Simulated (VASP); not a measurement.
# Settings for RuS₂: self-consistent run

RuS₂, P1 (no. 1), 48 atoms in the cell. PBEsol; PAW potentials Ru_pv, S (PBE set). VASP 6.6.1.

Wanted: energy within 2 meV/atom; forces within 0.01 eV/Å.

What the run is for: forces in a large cell; Accuracy asked: standard; Cell repeated: 2 × 2 × 1.

POSCAR:
```
RuS2
1.0
   11.2212000000      0.0000000000      0.0000000000
    0.0000000000     11.2212000000      0.0000000000
    0.0000000000      0.0000000000      5.6106000000
Ru S
16 32
Direct
   -0.0001280000      0.2496630000      0.4982460000
    0.0006210000      0.7460540000      0.5032880000
    0.4968910000      0.2433470000      0.5041010000
    0.4994820000      0.7515870000      0.5084020000
    0.2500810000      0.2475390000     -0.0024030000
    0.2486480000      0.7507030000      0.0013040000
    0.7458360000      0.2488000000     -0.0047090000
    0.7489990000      0.7503550000     -0.0127330000
    0.2534800000     -0.0000470000      0.5049430000
    0.2502640000      0.5036040000      0.4986150000
    0.7509700000      0.0060300000      0.4981870000
    0.7537830000      0.4956910000      0.4973770000
   -0.0018210000      0.0008390000     -0.0020860000
    0.0009920000      0.4992160000      0.0039780000
    0.5015790000      0.0024930000     -0.0070400000
[... 20 lines left out ...]
    0.8035560000      0.9484290000      0.1122630000
    0.4377650000      0.0549700000      0.6093480000
    0.4447790000      0.5575170000      0.6081880000
    0.9437100000      0.0531200000      0.6164320000
    0.9454220000      0.5565710000      0.6112600000
    0.0558540000      0.3106380000      0.8946420000
    0.0562560000      0.8051860000      0.8921610000
    0.5536730000      0.3091430000      0.8860880000
    0.5556970000      0.8003080000      0.8838560000
    0.1905780000      0.1985800000      0.3886830000
    0.1905090000      0.6954450000      0.3912110000
    0.7000680000      0.1952700000      0.3988980000
    0.6946820000      0.6960120000      0.3910450000
```

The series start from Plane-wave cutoff (eV): 300; Projection operators (LREAL): Auto, ROPT -0.00025; Parallel layout: defaults; Program: vasp_std; Electronic algorithm: ALGO=Normal; Bands a block (NSIM): NSIM=4; Data layout and linear algebra: defaults. Each series keeps the choices made before it, and each single choice may use up half of a tolerance.

## Plane-wave cutoff (eV)

| Plane-wave cutoff (eV) | Energy less reference (meV/atom) | Forces, largest deviation (eV/Å) | SCF iterations |
|---|---|---|---|
| 230 | 61.9 | 0.040 | 18 |
| 260 | 13.3 | 0.028 | 18 |
| 300 | 2.0 | 0.015 | 18 |
| 340 | 1.3 | 0.007 | 18 |
| 420 (reference) | 0.0 | 0.000 | 18 |

Chosen: 420; the next looser run is off by more than half of the tolerance, so convergence isn't shown beyond this value.

## Projection operators (LREAL)

| Projection operators (LREAL) | Energy less reference (meV/atom) | Forces, largest deviation (eV/Å) | SCF iterations |
|---|---|---|---|
| Auto, ROPT -0.005 | 3.0 | 0.153 | 18 |
| Auto, ROPT -0.002 | -1.3 | 0.066 | 18 |
| Auto, ROPT -0.001 | -0.8 | 0.011 | 18 |
| Auto, ROPT -0.0005 | -0.8 | 0.011 | 18 |
| Auto, ROPT -0.00025 | -0.4 | 0.002 | 18 |
| Auto, ROPT -0.0001 | -0.4 | 0.001 | 18 |
| False (reference) | 0.0 | 0.000 | 18 |

Chosen: Auto, ROPT -0.00025, the loosest value from which every tighter one stays within half of the tolerance.

## Parallel layout

| Parallel layout | Energy less reference (meV/atom) | Forces, largest deviation (eV/Å) | SCF iterations |
|---|---|---|---|
| defaults | 0.0 | 0.000 | 18 |
| NCORE=2 | 0.0 | 0.000 | 18 |
| NCORE=4 | 0.0 | 0.000 | 18 |
| NCORE=8 | 0.0 | 0.000 | 18 |
| NPAR=2 | 0.0 | 0.000 | 18 |

Chosen: defaults.

## Program

| Program | Energy less reference (meV/atom) | Forces, largest deviation (eV/Å) | SCF iterations |
|---|---|---|---|
| vasp_std | 0.0 | 0.000 | 18 |
| vasp_gam | 0.0 | 0.000 | 18 |

Chosen: vasp_std.

## Electronic algorithm

| Electronic algorithm | Energy less reference (meV/atom) | Forces, largest deviation (eV/Å) | SCF iterations |
|---|---|---|---|
| ALGO=Normal | 0.0 | 0.000 | 18 |
| ALGO=Fast | 0.0 | 0.000 | 19 |
| ALGO=VeryFast | 0.0 | 0.000 | 25 |
| ALGO=All ISEARCH=1 | 0.0 | 0.004 | 25 |

Chosen: ALGO=Normal.

## Bands a block (NSIM)

| Bands a block (NSIM) | Energy less reference (meV/atom) | Forces, largest deviation (eV/Å) | SCF iterations |
|---|---|---|---|
| NSIM=4 | 0.0 | 0.000 | 18 |
| NSIM=1 | 0.0 | 0.000 | 18 |
| NSIM=2 | 0.0 | 0.000 | 18 |
| NSIM=8 | 0.0 | 0.000 | 18 |
| NSIM=16 | 0.0 | 0.000 | 18 |

Chosen: NSIM=4.

## Data layout and linear algebra

| Data layout and linear algebra | Energy less reference (meV/atom) | Forces, largest deviation (eV/Å) | SCF iterations |
|---|---|---|---|
| defaults | 0.0 | 0.000 | 18 |
| LPLANE=False | 0.0 | 0.000 | 18 |
| LSCALAPACK=False | 0.0 | 0.000 | 18 |
| LSCALU=True | 0.0 | 0.000 | 18 |

Chosen: defaults.

## All choices together

| Input | Energy less reference (meV/atom) | Forces, largest deviation (eV/Å) |
|---|---|---|
| the program's defaults (naive) | 16.9 | 0.062 |
| chosen settings | -0.4 | 0.002 |
| reference settings throughout | 0.0 | 0.000 |

The chosen settings stay within the tolerance of the reference run, but the reference itself isn't shown to be converged in: Plane-wave cutoff (eV).

## The input

INCAR:
```
SYSTEM = RuS2
  GGA = PS
  ISMEAR = 0
  SIGMA = 0.03
  LWAVE = .FALSE.
  LCHARG = .FALSE.
  ISIF = 2
  ISYM = 0
  PREC = Accurate
  LASPH = .TRUE.
  LREAL = Auto
  ALGO = Normal
  EDIFF = 1E-6
  NELM = 120
  GGA_COMPAT = .FALSE.
  ENCUT = 420
  EFERMI = MIDGAP
  ROPT = -0.00025 -0.00025
  NSIM = 4
```

KPOINTS:
```
k-points
0
Gamma
  1 1 1
```

Commands:
```
cat potpaw_PBE.64/Ru_pv/POTCAR potpaw_PBE.64/S/POTCAR > POTCAR
mpirun -np 8 vasp_std > vasp.out
```

Limits: Only the k mesh 1 × 1 × 1 was run, so its error is untested.

The chosen input took VASP 6.6.1 101 s on 8 cores (Intel Xeon Platinum 8259CL @ 2.50GHz (Skylake/Cascade Lake)), a shared host.

## An input that fails: Gamma-only program on a mesh of k points

VASP's message: You are using the Gamma-point-only version with more than one k-point or some other non-Gamma k-point.

k mesh: 1 × 1 × 1 becomes 2 × 2 × 2.

Changes against the starting input:
```
- NELM = 120
+ NELM = 57
- vasp_std
+ vasp_gam
(KPOINTS)
-k-points
+Automatic mesh
-  1 1 1
+  2 2 2
+  0 0 0
```
